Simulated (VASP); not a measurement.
# TiSeS (P1) in VASP: phonons with LDA

Aim: the phonons of TiSeS with LDA.

All numbers are computed with VASP 6.6.1; they aren't measurements. Logs are shortened: lines on timing, memory, paths and dates and some standing lists are left out, and cuts for length are marked.

## 1. The cell of the first run

The typed cell holds 3 atoms: a = 3.524 Å, b = 3.528 Å, c = 6.101 Å, α = 89.67°, β = 89.89°, γ = 120.84°.

The cell comes from a database or a generator and needn't be the stable form of this composition.

## 2. Phonons, LDA (cell sheared at random, sigma 0.01, atoms nudged by 0.01 Å)

File POSCAR:

```
TiSeS
3.5243
    0.999973557870     -0.007578364498      0.000968311438
   -0.506549834010      0.863302153619      0.002884882104
    0.001716037227      0.006894251341      1.731213233834
Ti Se S
1 1 1
Direct
    0.3341464300      0.6663887300      0.9871047800
    0.6663486200      0.3323061700      0.2437572400
    0.9995049500      0.0013051000      0.7691389600
```

File INCAR.step1:

```
SYSTEM = TiSeS
PREC     = Accurate       ! precision mode
ENCUT    = 600            ! plane-wave cutoff, eV
EDIFF    = 1E-8           ! SCF threshold, eV
ISMEAR   = -1             ! smearing method
SIGMA    = 0.05           ! smearing width, eV
LREAL    = .False.        ! projectors in reciprocal space
LASPH    = .True.         ! aspherical terms in the spheres
NELM     = 100            ! most SCF steps
ALGO     = Normal         ! electronic algorithm
ISIF     = 3              ! what is computed and relaxed
LWAVE    = .False.        ! write WAVECAR
LCHARG   = .False.        ! write CHGCAR
GGA      = CA             ! functional
IBRION   = 2              ! ionic algorithm
NSW      = 40             ! ionic steps
EDIFFG   = -0.002         ! ionic threshold
```

File INCAR.step2:

```
SYSTEM = TiSeS
PREC     = Accurate       ! precision mode
ENCUT    = 600            ! plane-wave cutoff, eV
EDIFF    = 1E-8           ! SCF threshold, eV
ISMEAR   = -1             ! smearing method
SIGMA    = 0.05           ! smearing width, eV
LREAL    = .False.        ! projectors in reciprocal space
LASPH    = .True.         ! aspherical terms in the spheres
NELM     = 100            ! most SCF steps
ALGO     = Normal         ! electronic algorithm
ISIF     = 2              ! what is computed and relaxed
LWAVE    = .False.        ! write WAVECAR
LCHARG   = .False.        ! write CHGCAR
GGA      = CA             ! functional
IBRION   = 8              ! ionic algorithm
NSW      = 1              ! ionic steps
```

File KPOINTS:

```
Automatic mesh
0
Gamma
  7 7 4
  0 0 0
```

Potentials or basis: VASP PAW LDA potentials, release 64 (Ti_sv, Se, S).

Started as:

```bash
$ cat potpaw_LDA.64/Ti_sv/POTCAR potpaw_LDA.64/Se/POTCAR potpaw_LDA.64/S/POTCAR > POTCAR
$ cp INCAR.step1 INCAR
$ mpirun -np 1 vasp_std > vasp.out
$ cp CONTCAR POSCAR
$ cp INCAR.step2 INCAR
$ mpirun -np 1 vasp_std > vasp.out
```

OUTCAR:

```text
SYSTEM = TiSeS
   PREC = Accurate
   ENCUT = 600
   EDIFF = 1E-8
   ISMEAR = -1
   LREAL = .False.
   LASPH = .True.
   NELM = 100
   ISIF = 2
   GGA = CA
   IBRION = 8
   NSW = 1

 ion  position               nearest neighbor table
   1  0.333  0.667  0.985-   3 2.37   3 2.37   3 2.37   2 2.53   2 2.53   2 2.53
   2  0.667  0.333  0.268-   1 2.53   1 2.53   1 2.53
   3  0.000  0.000  0.746-   1 2.37   1 2.37   1 2.37

  LATTYP: Found a triclinic cell.
 ALAT       =     3.3729894800
 B/A-ratio  =     1.0000192012
 C/A-ratio  =     1.6843056516
 COS(alpha) =     0.0000940381
 COS(beta)  =     0.0004438502
 COS(gamma) =     0.4999582200

  Lattice vectors:

 A1 = (  -1.6864607017,   2.9211140566,   0.0010008941)
 A2 = (  -3.3730541946,  -0.0001235890,   0.0005728140)
 A3 = (   0.0004304868,   0.0012135877,   5.6811450979)

Analysis of symmetry for initial positions (statically):
=====================================================================
 Subroutine PRICEL returns:
 Original cell was already a primitive cell.

 Routine SETGRP: Setting up the symmetry group for a
 triclinic supercell.

 Subroutine GETGRP returns: Found  1 space group operations
 (whereof  1 operations were pure point group operations)
 out of a pool of  2 trial point group operations.

The static configuration has the point symmetry C_1 .

Analysis of symmetry for dynamics (positions and initial velocities):
=====================================================================
 Subroutine PRICEL returns:
 Original cell was already a primitive cell.

 Routine SETGRP: Setting up the symmetry group for a
 triclinic supercell.

 Subroutine GETGRP returns: Found  1 space group operations
 (whereof  1 operations were pure point group operations)
 out of a pool of  2 trial point group operations.

The dynamic configuration has the point symmetry C_1 .

 Subroutine INISYM returns: Found  1 space group operations
 (whereof  1 operations are pure point group operations),
 and found     1 'primitive' translations

----------------------------------------------------------------------------------------

                                     Primitive cell

  volume of cell :      55.9779

  direct lattice vectors                    reciprocal lattice vectors
     3.373054195  0.000123589 -0.000572814     0.296460939  0.171157227 -0.000059026
    -1.686460702  2.921114057  0.001000894    -0.000012555  0.342327920 -0.000073126
     0.000430487  0.001213588  5.681145098     0.000029894 -0.000043053  0.176020859

  length of vectors
     3.373054245  3.372989480  5.681145244     0.342321323  0.342327928  0.176020867

  position of ions in fractional coordinates (direct lattice)
     0.333347631  0.666684145  0.985111213
     0.666558104  0.333044147  0.268400755
     0.000094264  0.000271708  0.746489012

  ion indices of the primitive-cell ions
   primitive index   ion index
                 1           1
                 2           2
                 3           3

----------------------------------------------------------------------------------------

 KPOINTS: Automatic mesh

Automatic generation of k-mesh.
 Grid dimensions read from file:
 generate k-points for:    7    7    4
[... 106 lines left out ...]
  ---------------------------------------------------
  ext. energy  EPLUGINS =         0.00000000
  ---------------------------------------------------
  free energy    TOTEN  =       -21.19873970 eV

  energy without entropy =      -21.19186271  energy(sigma->0) =      -21.19530121

 E-fermi :   5.9641     XC(G=0): -10.8070

 val. band max:        5.9491839591   @ k =   0.0000   0.4286   0.2500
 cond. band min:       6.0190204423   @ k =   0.0000   0.0000   0.0000
 fundamental gap:      0.0698364832
 Fermi energy:         5.9641389456

 k-point     1 :       0.0000    0.0000    0.0000
  band No.  band energies     occupation
      1     -50.6807      2.00000
      2     -27.3270      2.00000
      3     -27.2804      2.00000
      4     -27.2803      2.00000
      5      -8.3020      2.00000
      6      -6.4637      2.00000
[... 433 lines left out ...]
      3     -27.3247      2.00000
      4     -27.2973      2.00000
      5      -6.8220      2.00000
      6      -6.1429      2.00000
[... 8 lines left out ...]
     15       7.9345      0.00000
     16       9.0500      0.00000

 [... further k-points ...]

------------------------ aborting loop because EDIFF is reached ----------------------------------------

  FORCE on cell =-STRESS in cart. coord.  units (eV):
  Direction    XX          YY          ZZ          XY          YZ          ZX
  --------------------------------------------------------------------------------------
  -------------------------------------------------------------------------------------
  Total        0.0009685      0.0009571      0.0049114     -0.0015159      0.0001941      0.0010658
  in kB        0.0277213      0.0273941      0.1405729     -0.0433887      0.0055557      0.0305062
  external PRESSURE =       0.0652294 kB  Pullay stress =       0.0000000 kB

 VOLUME and BASIS-vectors are now :
 -----------------------------------------------------------------------------
  energy-cutoff  :      600.00
  volume of cell :       55.98
      direct lattice vectors                 reciprocal lattice vectors
     3.373054195  0.000123589 -0.000572814     0.296460939  0.171157227 -0.000059026
    -1.686460702  2.921114057  0.001000894    -0.000012555  0.342327920 -0.000073126
     0.000430487  0.001213588  5.681145098     0.000029894 -0.000043053  0.176020859

 POSITION                                       TOTAL-FORCE (eV/Angst)
 -----------------------------------------------------------------------------------
      0.00049      1.94870      5.59704        -0.000150      0.000144      0.000489
      1.68679      0.97327      1.52478         0.000180      0.001189     -0.000102
      0.00018      0.00170      4.24091        -0.000031     -0.001333     -0.000387
 -----------------------------------------------------------------------------------
    total drift:                               -0.000001      0.000006     -0.000167

  FREE ENERGIE OF THE ION-ELECTRON SYSTEM (eV)
  ---------------------------------------------------
  free  energy   TOTEN  =       -21.1987397030 eV

  energy  without entropy=      -21.1918627138  energy(sigma->0) =      -21.19530121

[... ionic steps 2 to 9 ...]

--------------------------------------- Ionic step       10  -------------------------------------------

------------------------ aborting loop because EDIFF is reached ----------------------------------------

--------------------------------------- Ionic step       11  -------------------------------------------

------------------------ aborting loop because EDIFF is reached ----------------------------------------

--------------------------------------- Ionic step       12  -------------------------------------------

 Free energy of the ion-electron system (eV)
  ---------------------------------------------------
  ---------------------------------------------------
  free energy    TOTEN  =        -0.12582998 eV

  energy without entropy =       -0.12583604

------------------------ aborting loop because EDIFF is reached ----------------------------------------

 INTERNAL STRAIN TENSOR  FOR ION    3  DIRECTION 3   (eV/Angst):
 -----------------------------------------------------------------------------
     8.67519  0.11054  0.05100
    -0.09261  8.73584 -0.15786
    -0.02381  0.08674 17.08583

 INTERNAL STRAIN TENSOR FOR ION    3 for displacements in x,y,z  (eV/Angst):
          X           Y           Z          XY          YZ          ZX
  --------------------------------------------------------------------------------
  x     0.01063    -0.00497     0.00033    -3.76178     0.00208     8.90230
  y    -3.41927     3.41972     0.00960    -0.56677     9.69872    -0.00323
  z     8.67519     8.73584    17.08583    -0.09261     0.08674     0.05100

 SECOND DERIVATIVES (NOT SYMMETRIZED)
 ------------------------------------
               1X          1Y          1Z          2X          2Y          2Z          3X          3Y          3Z
  1X    -5.849357   -0.001165   -0.003508    2.091451   -0.000633    0.002887    3.757906    0.001798    0.000622
  1Y     0.001415   -5.840117   -0.005983   -0.000515    2.076661    0.000032   -0.000900    3.763456    0.005952
  1Z    -0.002871   -0.003495  -13.923483    0.003758   -0.002555    7.505237   -0.000887    0.006050    6.418246
  2X     2.060710   -0.000413    0.001804   -3.859117    0.000726   -0.002256    1.798407   -0.000313    0.000452
  2Y     0.000281    2.069857    0.002714    0.000140   -3.860121   -0.001040   -0.000422    1.790264   -0.001673
  2Z     0.001761    0.003144    7.489998   -0.003403    0.001115  -10.555831    0.001642   -0.004260    3.065833
  3X     3.767401    0.002035    0.002408    1.776859    0.000595    0.000272   -5.544261   -0.002630   -0.002680
  3Y    -0.003336    3.757784   -0.001481   -0.000425    1.786173    0.000324    0.003761   -5.543957    0.001157
  3Z     0.001657   -0.001930    6.419932   -0.000843    0.003488    3.057193   -0.000813   -0.001558   -9.477126

 Eigenvectors and eigenvalues of the dynamical matrix
 ----------------------------------------------------

   1 f  =   10.642206 THz    66.866953 2PiTHz  354.985783 cm-1    44.012608 meV
             X         Y         Z           dx          dy          dz
      0.000487  1.948697  5.597036    -0.000296   -0.000412   -0.734136
      1.686786  0.973268  1.524775     0.000102   -0.000021    0.149272
      0.000181  0.001700  4.240913     0.000249    0.000320    0.662391
[... 43 lines left out ...]
   9 f/i=    0.005509 THz     0.034613 2PiTHz    0.183755 cm-1     0.022783 meV
             X         Y         Z           dx          dy          dz
      0.000487  1.948697  5.597036     0.546999    0.030146   -0.019725
      1.686786  0.973268  1.524775     0.703845    0.038774   -0.025326
      0.000181  0.001700  4.240913     0.448422    0.024658   -0.016178

--------------------------------------------------------------------------------------------------------

 ELASTIC MODULI CONTR FROM IONIC RELAXATION (kBar)
 Direction    XX          YY          ZZ          XY          YZ          ZX
 --------------------------------------------------------------------------------
 XX        -360.6884   -221.8818   -597.4375     -8.3192    212.3437     -2.1226
 YY        -221.8818   -362.6569   -599.8513     14.4097   -216.7990     -1.6596
 ZZ        -597.4375   -599.8513  -1236.9705      6.2367     -5.8350     -3.5072
 XY          -8.3192     14.4097      6.2367    -86.2256     37.4775    217.1274
 YZ         212.3437   -216.7990     -5.8350     37.4775   -690.7132      0.0222
 ZX          -2.1226     -1.6596     -3.5072    217.1274      0.0222   -574.8178
 --------------------------------------------------------------------------------
```

It took 49 min on 1 thread of Intel Xeon 6975P-C (Granite Rapids), shared host; peak memory 0.39 GiB.

Results:

| Quantity | Value |
| --- | --- |
| Relaxed volume | 18.66 Å³/atom |
| Relaxed cell | a = 3.373 Å, b = 3.373 Å, c = 5.681 Å, α = 89.97°, β = 90.01°, γ = 120.00° |
| Space group after relaxing (to 0.05 Å) | P3m1 (No. 156) |
| Highest phonon frequency at Γ, LO-TO splitting left out | 355 cm⁻¹ |

The path:
| step | energy change (eV) | largest force (eV/Å) | pressure (GPa) | volume (Å³) |
| --- | --- | --- | --- | --- |
| 1 | 0.0000 | 0.3389 | -5.42 | 65.13 |
| 2 | -0.0456 | 1.0996 | 5.22 | 58.43 |
| 3 | -0.0869 | 0.6193 | 0.36 | 61.02 |
| 4 | -0.1127 | 0.3114 | -0.10 | 60.44 |
| 5 | -0.1143 | 0.2669 | -0.22 | 60.26 |
| 6 | -0.1204 | 0.1115 | -0.43 | 59.93 |
| 7 | -0.1224 | 0.1496 | -0.61 | 59.60 |
| 8 | -0.1269 | 0.1793 | -0.26 | 59.09 |
| 9 | -0.1356 | 0.3396 | 0.88 | 57.58 |
| 10 | -0.1260 | 0.6321 | 3.68 | 54.59 |
| 11 | -0.1362 | 0.4402 | 1.66 | 56.77 |
| 12 | -0.1386 | 0.4108 | 1.54 | 56.64 |
| 13 | -0.1445 | 0.3212 | 1.25 | 56.26 |
| 14 | -0.1498 | 0.1366 | 0.77 | 55.48 |
| 15 | -0.1509 | 0.0954 | 0.45 | 55.70 |
| 16 | -0.1516 | 0.0670 | -0.13 | 56.10 |
| 17 | -0.1516 | 0.0695 | -0.07 | 56.06 |
| 18 | -0.1518 | 0.0486 | -0.04 | 56.05 |
| 19 | -0.1519 | 0.0127 | 0.05 | 56.02 |
| 20 | -0.1520 | 0.0082 | 0.01 | 56.04 |
| 21 | -0.1520 | 0.0080 | -0.01 | 56.05 |
| 22 | -0.1520 | 0.0075 | -0.03 | 56.06 |
| 23 | -0.1520 | 0.0075 | -0.04 | 56.06 |
| 24 | -0.1520 | 0.0052 | -0.02 | 56.05 |
| 25 | -0.1520 | 0.0079 | 0.01 | 56.03 |
| 26 | -0.1520 | 0.0070 | 0.00 | 56.04 |
| 27 | -0.1520 | 0.0061 | 0.00 | 56.03 |
| 28 | -0.1520 | 0.0057 | -0.02 | 56.02 |
| 29 | -0.1520 | 0.0054 | -0.02 | 56.02 |
| 30 | -0.1520 | 0.0046 | 0.00 | 56.00 |
| 31 | -0.1520 | 0.0042 | 0.02 | 55.96 |
| 32 | -0.1520 | 0.0041 | 0.02 | 55.97 |
| 33 | -0.1520 | 0.0032 | 0.00 | 55.98 |
| 34 | -0.1520 | 0.0037 | 0.00 | 55.98 |
| 35 | -0.1520 | 0.0025 | 0.00 | 55.98 |
| 36 | -0.1520 | 0.0013 | 0.00 | 55.98 |

Final structure:
```
Ti Se S
1.0
     3.37305    0.00012   -0.00057
    -1.68646    2.92111    0.00100
     0.00043    0.00121    5.68115
Ti Se S
1 1 1
Direct
  0.33335 0.66668 0.98511
  0.66656 0.33304 0.26840
  0.00009 0.00027 0.74649
```

Phonon frequencies in cm⁻¹ (negative: imaginary):
```csv
q point,frequencies
"(0.000, 0.000, 0.000)",0 0 0 162 162 259 259 264 355
```
